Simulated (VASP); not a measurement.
# A VASP study of MnSb (PBE + U): structure first, properties next, part 4 of 13

What structure does MnSb take at this level, and what are its properties? The start is a cell from a database of measured crystal structures.

VASP 6.6.1, plane waves and PAW; the level of theory is named at each step.

Still holding for the runs below: A U on the itinerant d states of such a compound is hard to justify; it moves the bands at the Fermi level and favours large moments.

So far, pressure (GPa): step 2 (magnetic order: ferromagnetic) 7.32; step 3 (magnetic order: antiferromagnetic within the cell) 6.97; step 4 (magnetic order: antiferromagnetic, q = (0, 0, 1/2)) 7.01.

The database entry behind the starting cell differs from later determinations by our own check (a about 0.5 % long), so it need not match the best structure at ambient conditions.

**5. Magnetic order: antiferromagnetic, q = (1/2, 1/2, 1/2)**

Level of this step: PBE, DFT+U (Mn d 4 eV), spin-polarised from an antiferromagnetic start; plane waves and PAW (Mn_pv, Sb) (VASP).

Next, a pattern with opposite moments, which needs a doubled cell; q is given in the reciprocal vectors of the primitive cell.

Input file INCAR:

```
SYSTEM = MnSb
PREC = Accurate
ENCUT = 400
EDIFF = 1E-06
NELM = 100
ISMEAR = 0
SIGMA = 0.05
LREAL = .FALSE.
ALGO = Normal
GGA = PE
NBANDS = 48
ISPIN = 2
MAGMOM = 4 -4 4 -4 0 0 0 0
LDAU = .TRUE.
LDAUTYPE = 2
LDAUL = 2 -1
LDAUU = 4 0
LDAUJ = 0 0
LDAUPRINT = 1
LASPH = .TRUE.
LMAXMIX = 4
LORBIT = 11
LWAVE = .FALSE.
LCHARG = .FALSE.
KPAR = 8
ISIF = 2
```

Input file POSCAR:

```
MnSb
1.0
    8.3000000000      0.0000000000      0.0000000000
    2.0750000000      3.5940054257      0.0000000000
    4.1500000000      0.0000000000      5.7800000000
Mn Sb
4 4
Direct
    0.0000000000      0.0000000000      0.0000000000
    0.5000000000      0.0000000000      0.0000000000
    0.7500000000      0.0000000000      0.5000000000
    0.2500000000      0.0000000000      0.5000000000
    0.7083333333      0.6666666667      0.2500000000
    0.2083333333      0.6666666667      0.2500000000
    0.7916666667      0.3333333333      0.7500000000
    0.2916666667      0.3333333333      0.7500000000
```

Input file KPOINTS:

```
Automatic mesh
0
Gamma
6 6 6
0 0 0
```

Potentials, in the order of the species: Mn_pv and Sb (PBE family, release 64).

Launch:

```
$ mpirun -np 8 vasp_std
```

The program printed:

```text
[... set-up lines as in an earlier step ...]
 entering main loop
       N       E                     dE             d eps       ncg     rms          rms(c)
DAV:   1     0.649098635797E+03    0.64910E+03   -0.33039E+04 10432   0.125E+03
DAV:   2     0.673872915954E+01   -0.64236E+03   -0.61667E+03  9480   0.383E+02
DAV:   3    -0.408923570575E+02   -0.47631E+02   -0.46096E+02 11016   0.111E+02
DAV:   4    -0.424148576245E+02   -0.15225E+01   -0.15147E+01 10216   0.187E+01
DAV:   5    -0.424436458909E+02   -0.28788E-01   -0.28783E-01 10800   0.317E+00    0.188E+01
DAV:   6    -0.437192961161E+02   -0.12757E+01   -0.53461E+01 10016   0.647E+01    0.264E+01
DAV:   7    -0.438906616555E+02   -0.17137E+00   -0.97689E+00  9672   0.243E+01    0.985E+00
DAV:   8    -0.438716354728E+02    0.19026E-01   -0.12712E+00 11200   0.747E+00    0.560E+00
DAV:   9    -0.438603735613E+02    0.11262E-01   -0.20025E-01 11336   0.336E+00    0.200E+00
DAV:  10    -0.438856244473E+02   -0.25251E-01   -0.56101E-02 11072   0.184E+00    0.845E-01
DAV:  11    -0.438866116744E+02   -0.98723E-03   -0.13860E-02 11232   0.557E-01    0.440E-01
DAV:  12    -0.438879171746E+02   -0.13055E-02   -0.82349E-04 10760   0.213E-01    0.209E-01
DAV:  13    -0.438882293856E+02   -0.31221E-03   -0.55764E-04 10840   0.137E-01    0.539E-02
DAV:  14    -0.438882514625E+02   -0.22077E-04   -0.87630E-05  9456   0.565E-02    0.236E-02
DAV:  15    -0.438882554622E+02   -0.39996E-05   -0.93987E-06  9912   0.229E-02    0.136E-02
DAV:  16    -0.438882547190E+02    0.74315E-06   -0.34474E-06  9224   0.110E-02
   1 F= -.43888255E+02 E0= -.43886708E+02  d E =-.309269E-02  mag=     0.0000
```

Elapsed: 57 s, on 8 MPI ranks of Intel Xeon 6975P-C (Granite Rapids), shared host; peak memory 4.4 GiB.

Parts of OUTCAR (step 5):

```text
   k-points           NKPTS =     46   k-points in BZ     NKDIM =     46   number of bands    NBANDS=     48

   ENCUT  =  400.0 eV  29.40 Ry    5.42 a.u.  13.54  6.77 11.60*2*pi/ulx,y,z

   NELECT =      72.0000    total number of electrons

atom =   1  type =  1  l = 2

 onsite density matrix

spin component  1

  0.9081 -0.0016  0.0023  0.0120  0.0031
 -0.0016  0.9065 -0.0002  0.0017  0.0101
  0.0023 -0.0002  0.9082  0.0004 -0.0013
  0.0120  0.0017  0.0004  0.9045 -0.0016
  0.0031  0.0101 -0.0013 -0.0016  0.9117

spin component  2

  0.0761 -0.0045 -0.0025 -0.0627  0.0054
 -0.0045  0.1109 -0.0008  0.0032 -0.0679
 -0.0025 -0.0008  0.0500  0.0013  0.0014
 -0.0627  0.0032  0.0013  0.1072 -0.0045
  0.0054 -0.0679  0.0014 -0.0045  0.0824

 occupancies and eigenvectors

  o =  0.0269  v =  0.0000  0.0000  0.0000  0.0000  0.0000 -0.6868  0.3031 -0.0592 -0.5250  0.3965      0.0000  0.0000  0.0000  0.0000  0.0000  0.0000  0.0000  0.0000  0.0000  0.0000
  o =  0.0273  v =  0.0000  0.0000  0.0000  0.0000  0.0000  0.3856  0.5512  0.0000  0.3183  0.6679      0.0000  0.0000  0.0000  0.0000  0.0000  0.0000  0.0000  0.0000  0.0000  0.0000
  o =  0.0500  v =  0.0000  0.0000  0.0000  0.0000  0.0000  0.0253 -0.0296 -0.9978  0.0513 -0.0146      0.0000  0.0000  0.0000  0.0000  0.0000  0.0000  0.0000  0.0000  0.0000  0.0000
  o =  0.1515  v =  0.0000  0.0000  0.0000  0.0000  0.0000  0.5269  0.3965 -0.0292 -0.6868 -0.3042      0.0000  0.0000  0.0000  0.0000  0.0000  0.0000  0.0000  0.0000  0.0000  0.0000
  o =  0.1709  v =  0.0000  0.0000  0.0000  0.0000  0.0000 -0.3183  0.6679  0.0000  0.3856 -0.5512      0.0000  0.0000  0.0000  0.0000  0.0000  0.0000  0.0000  0.0000  0.0000  0.0000
  o =  0.8918  v = -0.5816 -0.3680  0.0861  0.6374  0.3358  0.0000  0.0000  0.0000  0.0000  0.0000      0.0000  0.0000  0.0000  0.0000  0.0000  0.0000  0.0000  0.0000  0.0000  0.0000
  o =  0.9008  v =  0.2935 -0.7011  0.0000 -0.4048  0.5083  0.0000  0.0000  0.0000  0.0000  0.0000      0.0000  0.0000  0.0000  0.0000  0.0000  0.0000  0.0000  0.0000  0.0000  0.0000
  o =  0.9078  v =  0.0921 -0.1054 -0.9717  0.1825 -0.0532  0.0000  0.0000  0.0000  0.0000  0.0000      0.0000  0.0000  0.0000  0.0000  0.0000  0.0000  0.0000  0.0000  0.0000  0.0000
  o =  0.9185  v =  0.6351 -0.3217  0.2198  0.5572 -0.3667  0.0000  0.0000  0.0000  0.0000  0.0000      0.0000  0.0000  0.0000  0.0000  0.0000  0.0000  0.0000  0.0000  0.0000  0.0000
  o =  0.9201  v = -0.4048 -0.5083  0.0000 -0.2935 -0.7011  0.0000  0.0000  0.0000  0.0000  0.0000      0.0000  0.0000  0.0000  0.0000  0.0000  0.0000  0.0000  0.0000  0.0000  0.0000

atom =   2  type =  1  l = 2

 onsite density matrix

spin component  1

spin component  2

 occupancies and eigenvectors

  o =  0.0269  v = -0.6868  0.3031 -0.0592 -0.5250  0.3965  0.0000  0.0000  0.0000  0.0000  0.0000      0.0000  0.0000  0.0000  0.0000  0.0000  0.0000  0.0000  0.0000  0.0000  0.0000
  o =  0.0273  v =  0.3856  0.5512  0.0000  0.3183  0.6679  0.0000  0.0000  0.0000  0.0000  0.0000      0.0000  0.0000  0.0000  0.0000  0.0000  0.0000  0.0000  0.0000  0.0000  0.0000
  o =  0.0500  v =  0.0253 -0.0296 -0.9978  0.0513 -0.0146  0.0000  0.0000  0.0000  0.0000  0.0000      0.0000  0.0000  0.0000  0.0000  0.0000  0.0000  0.0000  0.0000  0.0000  0.0000
  o =  0.1515  v =  0.5269  0.3965 -0.0292 -0.6868 -0.3042  0.0000  0.0000  0.0000  0.0000  0.0000      0.0000  0.0000  0.0000  0.0000  0.0000  0.0000  0.0000  0.0000  0.0000  0.0000
  o =  0.1709  v = -0.3183  0.6679  0.0000  0.3856 -0.5512  0.0000  0.0000  0.0000  0.0000  0.0000      0.0000  0.0000  0.0000  0.0000  0.0000  0.0000  0.0000  0.0000  0.0000  0.0000
  o =  0.8918  v =  0.0000  0.0000  0.0000  0.0000  0.0000 -0.5816 -0.3680  0.0861  0.6374  0.3358      0.0000  0.0000  0.0000  0.0000  0.0000  0.0000  0.0000  0.0000  0.0000  0.0000
[...]
occupancies and eigenvectors

  o =  0.0269  v = -0.6868 -0.3031 -0.0592  0.5250  0.3965  0.0000  0.0000  0.0000  0.0000  0.0000      0.0000  0.0000  0.0000  0.0000  0.0000  0.0000  0.0000  0.0000  0.0000  0.0000
  o =  0.0273  v =  0.3856 -0.5512  0.0000 -0.3183  0.6679  0.0000  0.0000  0.0000  0.0000  0.0000      0.0000  0.0000  0.0000  0.0000  0.0000  0.0000  0.0000  0.0000  0.0000  0.0000
  o =  0.0500  v =  0.0253  0.0296 -0.9978 -0.0513 -0.0146  0.0000  0.0000  0.0000  0.0000  0.0000      0.0000  0.0000  0.0000  0.0000  0.0000  0.0000  0.0000  0.0000  0.0000  0.0000
  o =  0.1515  v =  0.5269 -0.3965 -0.0292  0.6868 -0.3042  0.0000  0.0000  0.0000  0.0000  0.0000      0.0000  0.0000  0.0000  0.0000  0.0000  0.0000  0.0000  0.0000  0.0000  0.0000
  o =  0.1709  v = -0.3183 -0.6679  0.0000 -0.3856 -0.5512  0.0000  0.0000  0.0000  0.0000  0.0000      0.0000  0.0000  0.0000  0.0000  0.0000  0.0000  0.0000  0.0000  0.0000  0.0000
  o =  0.8918  v =  0.0000  0.0000  0.0000  0.0000  0.0000 -0.5816  0.3680  0.0861 -0.6374  0.3358      0.0000  0.0000  0.0000  0.0000  0.0000  0.0000  0.0000  0.0000  0.0000  0.0000
  o =  0.9008  v =  0.0000  0.0000  0.0000  0.0000  0.0000  0.2935  0.7011  0.0000  0.4048  0.5083      0.0000  0.0000  0.0000  0.0000  0.0000  0.0000  0.0000  0.0000  0.0000  0.0000
  o =  0.9078  v =  0.0000  0.0000  0.0000  0.0000  0.0000  0.0921  0.1054 -0.9717 -0.1825 -0.0532      0.0000  0.0000  0.0000  0.0000  0.0000  0.0000  0.0000  0.0000  0.0000  0.0000
  o =  0.9185  v =  0.0000  0.0000  0.0000  0.0000  0.0000  0.6351  0.3217  0.2198 -0.5572 -0.3667      0.0000  0.0000  0.0000  0.0000  0.0000  0.0000  0.0000  0.0000  0.0000  0.0000
  o =  0.9201  v =  0.0000  0.0000  0.0000  0.0000  0.0000 -0.4048  0.5083  0.0000  0.2935 -0.7011      0.0000  0.0000  0.0000  0.0000  0.0000  0.0000  0.0000  0.0000  0.0000  0.0000

 E-fermi :   7.7991

 spin component 1
 k-point     1 :       0.0000    0.0000    0.0000
  band No.  band energies     occupation
    ...
     30       6.0416      1.00000
     31       6.3169      1.00000
     32       6.7387      1.00000
     33       7.3191      1.00000
     34       7.7394      0.95436
     35       8.2497      0.00000
     36       8.2596      0.00000
     37       8.3746      0.00000
     38       9.0394      0.00000
     39       9.4145      0.00000
    ...

 k-point     2 :       0.1667   -0.0000   -0.0000
  band No.  band energies     occupation
    ...
     31       6.2353      1.00000
     32       6.7473      1.00000
     33       7.0532      1.00000
     34       7.5461      1.00000
     35       7.5522      1.00000
     36       8.3888      0.00000
     37       8.4132      0.00000
     38       8.9367      0.00000
     39       9.6188      0.00000
     40       9.7424      0.00000
    ...

  Total        7.2209754      7.5642276      8.8415430      0.2972652      0.0000000      0.0000000
  in kB       67.0998868     70.2895094     82.1587812      2.7622942      0.0000000      0.0000000
  external PRESSURE =      73.1827258 kB  Pullay stress =       0.0000000 kB

 POSITION                                       TOTAL-FORCE (eV/Angst)
 -----------------------------------------------------------------------------------
      0.00000      0.00000      0.00000        -0.142598      0.082329     -0.088482
      4.15000      0.00000      0.00000        -0.142598      0.082329     -0.088482
      8.30000      0.00000      2.89000        -0.142598      0.082329      0.088482
      4.15000      0.00000      2.89000        -0.142598      0.082329      0.088482
      8.30000      2.39600      1.44500         0.059304     -0.034239     -0.000000
      4.15000      2.39600      1.44500         0.059304     -0.034239     -0.000000
     10.37500      1.19800      4.33500         0.225892     -0.130419      0.000000
      6.22500      1.19800      4.33500         0.225892     -0.130419      0.000000
 -----------------------------------------------------------------------------------
    total drift:                                0.000071     -0.000043      0.000000

  FREE ENERGIE OF THE ION-ELECTRON SYSTEM (eV)
  ---------------------------------------------------
  free  energy   TOTEN  =       -43.8882547190 eV

  energy  without entropy=      -43.8851620329  energy(sigma->0) =      -43.88670838

 magnetization (x)
# of ion       s       p       d       tot
------------------------------------------
    1        0.037   0.032   4.103   4.172
    2       -0.037  -0.032  -4.103  -4.172
    3        0.037   0.032   4.103   4.172
    4       -0.037  -0.032  -4.103  -4.172
    5        0.004  -0.088   0.001  -0.083
    6       -0.004   0.088  -0.001   0.083
    7        0.000   0.000   0.000   0.000
    8        0.000   0.000   0.000   0.000
--------------------------------------------------
tot         -0.000   0.000   0.000  -0.000

[... 15 further parts left out ...]
```

Numbers from this step:

```yaml
scf_cycles: 16
irreducible_k_points: 46
symmetry_operations: 4
free_energy_toten: -43.89 eV
energy_at_zero_smearing: -43.89 eV
fermi_energy: 7.799 eV
pressure: 7.318 GPa
```

Spin moment in the PAW sphere by atom:

```tsv
atom	spin moment in the PAW sphere (μB)
Mn1	4.17
Mn2	-4.17
Mn3	4.17
Mn4	-4.17
Sb5	-0.08
Sb6	0.08
Sb7	0.00
Sb8	0.00
```

Force by atom:

```tsv
atom	x (eV/Å)	y (eV/Å)	z (eV/Å)	size
Mn1	-0.143	0.082	-0.088	0.187
Mn2	-0.143	0.082	-0.088	0.187
Mn3	-0.143	0.082	0.088	0.187
Mn4	-0.143	0.082	0.088	0.187
Sb5	0.059	-0.034	0.000	0.068
Sb6	0.059	-0.034	0.000	0.068
Sb7	0.226	-0.130	0.000	0.261
Sb8	0.226	-0.130	0.000	0.261
```

The energy lies +66.1 meV an atom from the first pattern. The run ends antiferromagnetic with a largest moment of 4.17 μB, and the mesh shows no gap.

(Continued in part 5 of 13.)

[Lines on the potential files, build, host, timing and source positions are cut from VASP's logs without a mark.]

[Logs are printed without paths, hosts, clocks, repeated set-up lines and the standing remarks that a program may print on its own settings, such as how far it seeks lower states.]

[Hosts, paths, dates, database ids (printed as entryN), source tags and the programs' standing remarks are cut or masked in the printed files.]

[A measured line is paired with the nearest computed mode of its activity, which favours agreement.]

[In band tables of VASP the shares of atoms and orbitals are scaled to a sum of 1 inside the atoms' spheres.]
